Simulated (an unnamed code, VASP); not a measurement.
## AlH3 (R-3c) in two plane-wave programs

One calculation is typed for both programs; each brings its own data sets. How far apart do they land? The cell is taken from a series of runs on this material, whose earlier steps may have relaxed, scaled, displaced or heated it; both programs get it as it stands.

Method: plane waves, with VASP 6.6.1 beside it; PBE0, in the unnamed code.

## Step 1: The structure

Symmetry: R-3c, No. 167, trigonal system. Conventional cell: a = 4.345 Å, b = 4.345 Å, c = 11.776 Å, α = 90.00°, β = 90.00°, γ = 120.00°. Nearest to Al lie 6 H at 1.72 Å. Nearest to H lie 2 Al at 1.72 Å. Farther neighbours are not listed.

## Step 2: unnamed code: single point, PBE0

The unnamed code runs on its default PAW (the set named soft_2) files.

A single point takes one fixed geometry, so differences don't come from the geometry; what else differs is listed under the comparison.

The input, input.yaml:

```yaml
crystal:
  lattice:
    - [2.172726647472, 1.254424333557, 3.92522725067]
    - [-2.172726647472, 1.254424333557, 3.92522725067]
    - [0.0, -2.508848610823, 3.92522726866]
  atoms:
    - { symbol: Al, position: [0.5, 0.5, 0.5] }
    - { symbol: Al, position: [0.0, 0.0, 0.0] }
    - { symbol: H, position: [0.402412, 0.75, 0.097588] }
    - { symbol: H, position: [0.75, 0.097588, 0.402412] }
    - { symbol: H, position: [0.902412, 0.597588, 0.25] }
    - { symbol: H, position: [0.25, 0.902412, 0.597588] }
    - { symbol: H, position: [0.597588, 0.25, 0.902412] }
    - { symbol: H, position: [0.097588, 0.402412, 0.75] }
basis:
  ecutwfc: 420.0
  ecutrho_ratio: 4
  xc_grid: 2
  fft_grid_basis: typed
  precision: f64
kpoints:
  mp_grid: { grid: [2, 2, 2] }
  band_path: { path: [VBM, CBM], npoints: 1 }
hamiltonian:
  xc: pbe0
  pseudopotentials: { kind: paw }
scf:
  max_iter: 100
  occupations: { method: fermi_dirac, width: 0.01 }
output:
  forces: true
checkpoint:
  write: "../host.hyb.run"
  compress: false
  write_wavefunctions: true
  write_every: 100000
```

Launch:

```
$ dft run input.yaml --threads 32 --pin off --max-ram 131891MiB --backend cuda --events-out ev --progress --plain --runs-dir out
```

Numbers of over 12 decimals in the logs are rounded to 6 here.

The log of the run:

```text
Engine: dft, aarch64-unknown-linux-gnu
Pseudopotentials: kind: paw
Pseudopotential: Al, paw, valence charge 3, recommended cutoff 420 eV (normal), Al.paw
Pseudopotential: H, paw, valence charge 1, recommended cutoff 420 eV (normal), H.paw
Functional definition: PBE0
  parameter a = 0.25
  parameter kappa = 0.804
  parameter beta = 0.066725
  exchange = (1 - a)*pbe_x(kappa = kappa, mu = beta*pi^2/3) + a*exact_x
  correlation = pbe_c(beta = beta)
device memory: the entry about to start is reckoned to put 1.2 GiB on a device that reports 183.5 GiB free
GPU FFT provider: cuFFT
GPU libraries: cuBLAS 13.8.1, cuFFT 12.4.0, cuSOLVER 12.3.2
Crystal: 8 atoms, lattice volume = 64.190 Å³
Basis set: ecut = 420 eV, 1249 PW (Γ), exchange–correlation on 64×64×64 points (8 copies of the dense FFT grid, shifted against one another)
Bands: 14, of which v1, the nominal top of the filled ones, is band 6 counted from 1 (5 counted from 0)
Symmetry: 12 space group operations
Space group: R-3c (ITA 167), of the structure as read, at distance tolerance 4.0e-5 Å
k-points: 4 of 8
Non-local potential: Al, projectors of the file, l = 0: 2, l = 1: 2, l = 2: 1
Non-local potential: H, projectors of the file, l = 0: 2, l = 1: 1
PAW form: soft (Blöchl's): semilocal exchange-correlation on the pseudo side does not see the compensation charge
PAW frozen core: Al, regenerated for the run's functional, and the local potential with it (the file was generated under x = pbe(κ = 0.804, μ = 0.219515), c = pbe(β = 0.066725))
PAW one-centre angular grid: Al, 110 points (default); XC on 64 Gauss nodes
PAW one-centre angular grid: H, 110 points (default); XC on 64 Gauss nodes
Initial density: superposition of atomic densities (neutral atoms: chi_scale 0, normalization atom), corrected by the library's trained network
Initial wavefunctions: pseudopotential atomic-orbital guess
GPU buffer pool allocated for 32768 grid points (all kernels)
GPU transforms: local potential and band sums: pruned to the plane-wave sphere, on 32×32×32
Functional: x = pbe(κ = 0.804, μ = 0.219515), c = pbe(β = 0.066725), warm-up for x = 0.75 pbe(κ = 0.804, μ = 0.219515) + 0.25 exact, c = pbe(β = 0.066725)
SCF iter   1: F=—  HF=-1170.053939 eV  |Δ(HF+E_count)|=         —  Δρ=2.30e-3  dr2=4.71e-3  Hψ=304
preconditioner: auto → none  [insulator: Δε(μ)=2.707 eV  Ē_g=11.496 eV  σ=0.010 eV  W_gap=1.00  n_scr=14 (ndim 8)  ℏωp=16.1 eV  f_vac=0.000  D(μ)=0.00/eV (n_scr^D=0)]
SCF iter   2: F=-1170.053100 eV  HF=-1170.053127 eV  |Δ(HF+E_count)|=   8.11e-4  Δρ=8.93e-4  dr2=6.54e-4  Hψ=130
SCF 1 stopped early in 2 iterations: F = -1170.053100 eV  dr2 = 6.54e-4
  greatest PAW one-centre occupation: 0.370 electrons in one spin orbital (limit 2), on the Al atom at site 1 (counted from 0), in its partial waves of l = 0
device memory: the entry about to start is reckoned to put 1.5 GiB on a device that reports 183.5 GiB free
GPU FFT provider: cuFFT
GPU libraries: cuBLAS 13.8.1, cuFFT 12.4.0, cuSOLVER 12.3.2
Initial density: handed on by an earlier stage of this run
Initial wavefunctions: those handed on with the density
GPU buffer pool allocated for 32768 grid points (all kernels)
GPU transforms: local potential and band sums: pruned to the plane-wave sphere, on 32×32×32
Functional: x = 0.75 pbe(κ = 0.804, μ = 0.219515) + 0.25 exact, c = pbe(β = 0.066725)
Exchange kernel: α = 0.2500, full range, Wigner–Seitz truncation, v(0) = 2221.4950 eV·Å³, q-mesh 2×2×2, nearest image of the exchange supercell L = 8.69 Å, pair-density grid 18×18×18, without the augmentation charges, whose exchange is taken in its separable form by FFT convolution over the k-point mesh (sized by the pseudopotential files, 24×24×30 at the most), smooth part of the exact exchange by density-matrix con
Frozen-core exchange: fock
SCF iter   1: F=—  HF=-1171.613243 eV  |Δ(HF+E_count)|=         —  Δρ=2.84e-3  dr2=7.20e-3  Hψ=239
preconditioner: auto → none  [insulator: Δε(μ)=4.652 eV  Ē_g=13.876 eV  σ=0.010 eV  W_gap=1.00  n_scr=14 (ndim 8)  ℏωp=16.1 eV  f_vac=0.000  D(μ)=0.00/eV (n_scr^D=0)]
SCF iter   2: F=—  HF=-1171.609926 eV  |Δ(HF+E_count)|=   3.32e-3  Δρ=1.24e-3  dr2=1.74e-3  Hψ=113
iter 3 solved again at ethr=6.61e-7 eV; its pass at ethr=8.02e-6 eV (dr2=7.94e-5 eV) is discarded
SCF iter   3: F=—  HF=-1171.614292 eV  |Δ(HF+E_count)|=   4.37e-3  Δρ=3.92e-4  dr2=9.27e-5  Hψ=243
SCF iter   4: F=—  HF=-1171.614339 eV  |Δ(HF+E_count)|=   4.68e-5  Δρ=1.21e-4  dr2=8.02e-6  Hψ=98
SCF iter   5: F=-1171.614339 eV  HF=-1171.614339 eV  |Δ(HF+E_count)|=   1.57e-7  Δρ=3.49e-5  dr2=9.07e-7  Hψ=91
SCF 2 stopped early in 5 iterations: F = -1171.614339 eV  dr2 = 9.07e-7
  Residual-converged pass: ⟨swp⟩=3.8  Hψ=110  notcnv=0  max |occ|·‖R‖ = 6.4e-6 eV (tolerance 6.7e-6 eV)  dr2=9.05e-7  dr2_onsite=1.67e-8  max |Δocc| = 0.0e0
  greatest PAW one-centre occupation: 0.368 electrons in one spin orbital (limit 2), on the H atom at site 7 (counted from 0), in its partial waves of l = 0
hybrid outer 1: dexx = +5.428e-3 eV, tail = 3.76e-6 eV
GPU FFT provider: cuFFT
GPU libraries: cuBLAS 13.8.1, cuFFT 12.4.0, cuSOLVER 12.3.2
GPU buffer pool allocated for 32768 grid points (all kernels)
GPU transforms: local potential and band sums: pruned to the plane-wave sphere, on 32×32×32
Exchange kernel: α = 0.2500, full range, Wigner–Seitz truncation, v(0) = 2221.4950 eV·Å³, q-mesh 2×2×2, nearest image of the exchange supercell L = 8.69 Å, pair-density grid 18×18×18, without the augmentation charges, whose exchange is taken in its separable form by FFT convolution over the k-point mesh (sized by the pseudopotential files, 24×24×30 at the most), smooth part of the exact exchange by density-matrix con
Frozen-core exchange: fock
SCF iter   1: F=—  HF=-1171.614366 eV  |Δ(HF+E_count)|=         —  Δρ=1.86e-5  dr2=2.22e-7  Hψ=159
preconditioner: auto → none  [insulator: Δε(μ)=4.632 eV  Ē_g=13.879 eV  σ=0.010 eV  W_gap=1.00  n_scr=14 (ndim 8)  ℏωp=16.1 eV  f_vac=0.000  D(μ)=0.00/eV (n_scr^D=0)]
SCF iter   2: F=—  HF=-1171.614366 eV  |Δ(HF+E_count)|=   1.74e-8  Δρ=4.96e-6  dr2=1.73e-8  Hψ=96
SCF iter   3: F=-1171.614366 eV  HF=-1171.614366 eV  |Δ(HF+E_count)|=   6.58e-8  Δρ=1.67e-6  dr2=2.31e-9  Hψ=126
SCF 3 converged in 3 iterations: F = -1171.614366 eV  dr2 = 2.31e-9
  Residual-converged pass: ⟨swp⟩=3.0  Hψ=101  notcnv=0  max |occ|·‖R‖ = 7.3e-7 eV (tolerance 8.9e-7 eV)  dr2=2.30e-9  dr2_onsite=1.25e-10  max |Δocc| = 0.0e0
hybrid outer 2: dexx = +8.451e-8 eV, tail = 5.36e-9 eV, Δε = 4.83e-4 eV (about 2.27e-5 eV left of the loop's levels), ΔF = 3.35e-4 eV/Å (tail 1.07e-4)
device memory: the entry about to start is reckoned to put 0.4 GiB on a device that reports 183.5 GiB free
NSCF: frozen V_eff on 32 k-points, pencils in batches of 32, up to order 64
device memory: the entry about to start is reckoned to put 0.4 GiB on a device that reports 183.5 GiB free
NSCF: frozen V_eff on 32 k-points, pencils in batches of 32, up to order 64
device memory: the entry about to start is reckoned to put 0.4 GiB on a device that reports 183.5 GiB free
NSCF: frozen V_eff on 32 k-points, pencils in batches of 32, up to order 64
device memory: the entry about to start is reckoned to put 0.4 GiB on a device that reports 183.5 GiB free
NSCF: frozen V_eff on 32 k-points, pencils in batches of 32, up to order 64
device memory: the entry about to start is reckoned to put 0.4 GiB on a device that reports 183.5 GiB free
NSCF: frozen V_eff on 32 k-points, pencils in batches of 32, up to order 64
device memory: the entry about to start is reckoned to put 0.4 GiB on a device that reports 183.5 GiB free
NSCF: frozen V_eff on 18 k-points, pencils in batches of 32, up to order 64
device memory: the entry about to start is reckoned to put 0.3 GiB on a device that reports 183.5 GiB free
NSCF: frozen V_eff on 3 k-points
device memory: the entry about to start is reckoned to put 0.4 GiB on a device that reports 183.5 GiB free
NSCF: frozen V_eff on 31 k-points, pencils in batches of 32, up to order 64
device memory: the entry about to start is reckoned to put 0.4 GiB on a device that reports 183.5 GiB free
NSCF: frozen V_eff on 18 k-points, pencils in batches of 32, up to order 64
device memory: the entry about to start is reckoned to put 0.3 GiB on a device that reports 183.5 GiB free
NSCF: frozen V_eff on 3 k-points
device memory: the entry about to start is reckoned to put 0.4 GiB on a device that reports 183.5 GiB free
NSCF: frozen V_eff on 17 k-points, pencils in batches of 32, up to order 64
device memory: the entry about to start is reckoned to put 0.4 GiB on a device that reports 183.5 GiB free
NSCF: frozen V_eff on 14 k-points, pencils in batches of 32, up to order 64
device memory: the entry about to start is reckoned to put 0.4 GiB on a device that reports 183.5 GiB free
NSCF: frozen V_eff on 14 k-points, pencils in batches of 32, up to order 64
device memory: the entry about to start is reckoned to put 0.3 GiB on a device that reports 183.5 GiB free
NSCF: frozen V_eff on 6 k-points
device memory: the entry about to start is reckoned to put 0.3 GiB on a device that reports 183.5 GiB free
NSCF: frozen V_eff on 6 k-points
device memory: the entry about to start is reckoned to put 0.3 GiB on a device that reports 183.5 GiB free
NSCF: frozen V_eff on 2 k-points
hybrid SCF converged: 2 outer / 8 inner (+2 warm-up), last move |dexx| = 8.45e-8 eV, tail = 5.36e-9 eV
Stability not checked: this state was not tested for a lower state beside it, because the functional holds exact exchange (a hybrid, or Hartree-Fock), whose exchange loop this test does not read (fock_operator; see scf.lower_state_search)
Free energy (F): -1171.614366 eV
Frozen-core exchange: fock
Harris-Foulkes:  -1171.614366 eV  (|F-HF|=7.30e-10)
Internal energy: -1171.614366 eV  (E = F + TS)
E sigma→0 (E₀):  -1171.614366 eV
Fermi energy:    2.469469 eV
--- Per-component energies (eV) ---
  E_band       = -37.460247
  E_kinetic    = 133.858009
  E_local      = -82.623996  (includes V_loc(G=0)·N_el)
  E_nonlocal   = 26.863284
  E_hartree    = 21.322611
  E_xc         = -104.571343
  E_vxc        = -100.989784  (∫ρ·V_xc dr)
  E_exx        = -23.660382  (= α·E_x^exact, valence–valence)
  E_paw        = -945.846387  (= ΣΔE_a)
  E_vpaw       = -9.884010  (= ΣTr[D̂ρ^β])
  E_aug_tail   = -0.007955  (compensation charges beyond the density's cutoff)
  E_ewald      = -196.860057
  E_core_change = -0.088150  (= ΣΔE_core)
  E_smearing   = -0.000000  (= −TS)
  E_closure    = 0.000000  (closes the sum)
  Σ components = -1171.614366   (vs F -1171.614366, Δ=2.27e-13)
--- Forces (eV/Å), atoms counted from 1 ---
  atom   1  Al     0.00000000     0.00000000     0.00000000
  atom   2  Al     0.00000000    -0.00000000     0.00000000
  atom   3  H     -0.02577199    -0.04463840     0.00000000
  atom   4  H     -0.02577199     0.04463840    -0.00000000
  atom   5  H     -0.05154398     0.00000000     0.00000000
  atom   6  H      0.02577199    -0.04463840     0.00000000
  [... 2 more lines of this table ...]
  max |Σ_I F_I| component: 7.23e-20 eV/Å
--- Band table (eV) ---
  k-point 0: bands = [... 2 lower, -1.3216, -1.3216, 0.1502, 0.1502, 4.7818, 8.1721, 8.2550, 8.2550, ... 2 higher]
  k-point 1: bands = [... 2 lower, -1.4896, -1.4896, -1.1135, -1.1135, 6.2350, 6.2350, 9.8252, 9.8252, ... 2 higher]
  k-point 2: bands = [... 2 lower, -3.3560, -3.0800, -2.9789, 0.0626, 7.9101, 10.1584, 10.4304, 10.5060, ... 2 higher]
  k-point 3: bands = [... 2 lower, -0.8735, -0.8735, -0.8735, -0.8735, 7.4872, 7.4872, 10.6731, 10.6731, ... 2 higher]
  guard bands above this table: 2 of the run's 14 bands. The solve was not asked for them (output.publish_guard_bands: true or output.eigenvalues: true publishes all)
```

Wall time 8.2 s (1 × NVIDIA GB200 with 32 threads of Arm Neoverse V2, shared host).

(Continued in part 2 of 2.)

[Lines on the potential files, build, host, timing and source positions are cut from VASP's logs without a mark.]

[Logs are printed without paths, hosts, clocks, repeated set-up lines and the standing remarks that a program may print on its own settings, such as how far it seeks lower states.]

[Hosts, paths, dates, database ids (printed as entryN), source tags and the programs' standing remarks are cut or masked in the printed files.]

[VASP runs that did not converge can be left out without a line of their own.]
